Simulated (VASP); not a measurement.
Here is the system:

```xyz
2
Lattice="0.0000 2.5195 2.5195 2.5195 0.0000 2.5195 2.5195 2.5195 0.0000" Properties=species:S:1:pos:R:3 pbc="T T T"
Eu     0.0000     0.0000     0.0000
O      2.5195     2.5195     2.5195
```

These are RPBE GGA, VASP's PBE PAW potentials (set 64) (plane waves; VASP) values and carry that method's errors. Numerical set-up: 520 eV cut-off, 9×9×9 Γ-centred mesh, Gaussian smearing of 0.050 eV, potentials Eu_2 O.

The 4f electrons are frozen in the core of the lanthanide potential, so 4f levels, which can set the real gap, and their magnetism are missing.

**Question.** Give the energy at these volumes per atom, relative to the lowest: 15.01, 15.49, 15.97, 16.45, 16.93 Å³.

**Answer.** 20.7, 5.1, 0.0, 3.8, 15.1 meV/atom. A third-order Birch-Murnaghan fit gives B0 = 98.2 GPa and B0′ = 4.6.

Measured: a 5.127 Å at 10 K (computed value off by -1.7 %), as given by Steeneken et al., (2012), arXiv:1203.6771. The calculation is for a static lattice, while the measured a holds thermal and zero-point effects, which are part of the difference.

The compound is EuO in the rock salt structure. It was relaxed first, which changed the volume by -6 %.
